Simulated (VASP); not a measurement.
Set up this calculation in VASP 6.6.1, as the native input.

```
Task                   : band structure
Functional             : RPBE
Potentials or basis    : VASP PAW PBE potentials, release 64 (Pt, In_d)
Cutoff                 : 520 eV
k mesh                 : 10 × 10 × 10
Occupations            : fermi-dirac, width 0.05 eV
Spin                   : no spin polarisation
Further INCAR settings : ALGO = Fast; EDIFF = 1e-06; NBANDS = 18
```

Crystal: InPt.

```
Pt In
1.0
     1.58244    0.91362    4.32863
    -1.58244    0.91362    4.32863
     0.00000   -1.82725    4.32863
Pt In
1 1
Direct
  0.00000 0.00000 0.00000
  0.50000 0.50000 0.50000
```

The cell comes from a database or a generator and needn't be the stable form of this composition.

The input as run:

POSCAR

```
InPt
1.0
    1.5824430615      0.9136239275      4.3286344515
   -1.5824430615      0.9136239275      4.3286344515
    0.0000000000     -1.8272478551      4.3286344515
Pt In
1 1
Direct
    0.0000000000      0.0000000000      0.0000000000
    0.5000000000      0.5000000000      0.5000000000
```

INCAR.step1

```
SYSTEM = InPt
  ALGO = Fast
  EDIFF = 1E-6
  ENCUT = 520
  GGA = RP
  ISIF = 2
  ISMEAR = -1
  LASPH = .True.
  LCHARG = .True.
  LMAXMIX = 4
  LREAL = .False.
  LWAVE = .False.
  NBANDS = 18
  NELM = 60
  PREC = Accurate
  SIGMA = 0.05
```

KPOINTS.step1

```
k-points
0
Gamma
  10 10 10
  0 0 0
```

INCAR.step2

```
SYSTEM = InPt
  ALGO = Fast
  EDIFF = 1E-6
  ENCUT = 520
  GGA = RP
  ICHARG = 11
  ISIF = 2
  ISMEAR = 0
  LASPH = .True.
  LCHARG = .False.
  LMAXMIX = 4
  LREAL = .False.
  LWAVE = .False.
  NBANDS = 18
  NELM = 60
  PREC = Accurate
  SIGMA = 0.05
```

KPOINTS.step2

```
path GLB1,BZGX,QFP1Z,LP
20
line-mode
reciprocal
 0.0000000000  0.0000000000  0.0000000000  G
 0.5000000000  0.0000000000  0.0000000000  L

 0.5000000000  0.0000000000  0.0000000000  L
 0.5000000000  0.1963656681 -0.1963656681  B1

 0.8036343319  0.5000000000  0.1963656681  B
 0.5000000000  0.5000000000  0.5000000000  Z

 0.5000000000  0.5000000000  0.5000000000  Z
 0.0000000000  0.0000000000  0.0000000000  G

 0.0000000000  0.0000000000  0.0000000000  G
 0.3481828341  0.0000000000 -0.3481828341  X

 0.6518171659  0.3481828341  0.0000000000  Q
 0.5000000000  0.5000000000  0.0000000000  F

 0.5000000000  0.5000000000  0.0000000000  F
 0.6518171659  0.6518171659  0.1963656681  P1

 0.6518171659  0.6518171659  0.1963656681  P1
 0.5000000000  0.5000000000  0.5000000000  Z

 0.5000000000  0.0000000000  0.0000000000  L
 0.8036343319  0.3481828341  0.3481828341  P
```

Potentials or basis: VASP PAW PBE potentials, release 64 (Pt, In_d).

Run with:

```console
$ cat potpaw_PBE.64/Pt/POTCAR potpaw_PBE.64/In_d/POTCAR > POTCAR
$ cp INCAR.step1 INCAR
$ cp KPOINTS.step1 KPOINTS
$ mpirun -np 1 vasp_std > vasp.out
$ cp INCAR.step2 INCAR
$ cp KPOINTS.step2 KPOINTS
$ mpirun -np 1 vasp_std > vasp.out
```

It gave:

* Band gap along the path: none (metal or under the smearing width)

Caveat: the log is that of the step along the path at fixed density, whose energy, stress, charges and moments have no meaning; spin-orbit coupling is left out, which moves the levels of the heavy elements.

It took 3.1 min on 1 thread of AMD EPYC 9R45 (Zen 5) (shared host), peak memory 0.26 GiB.
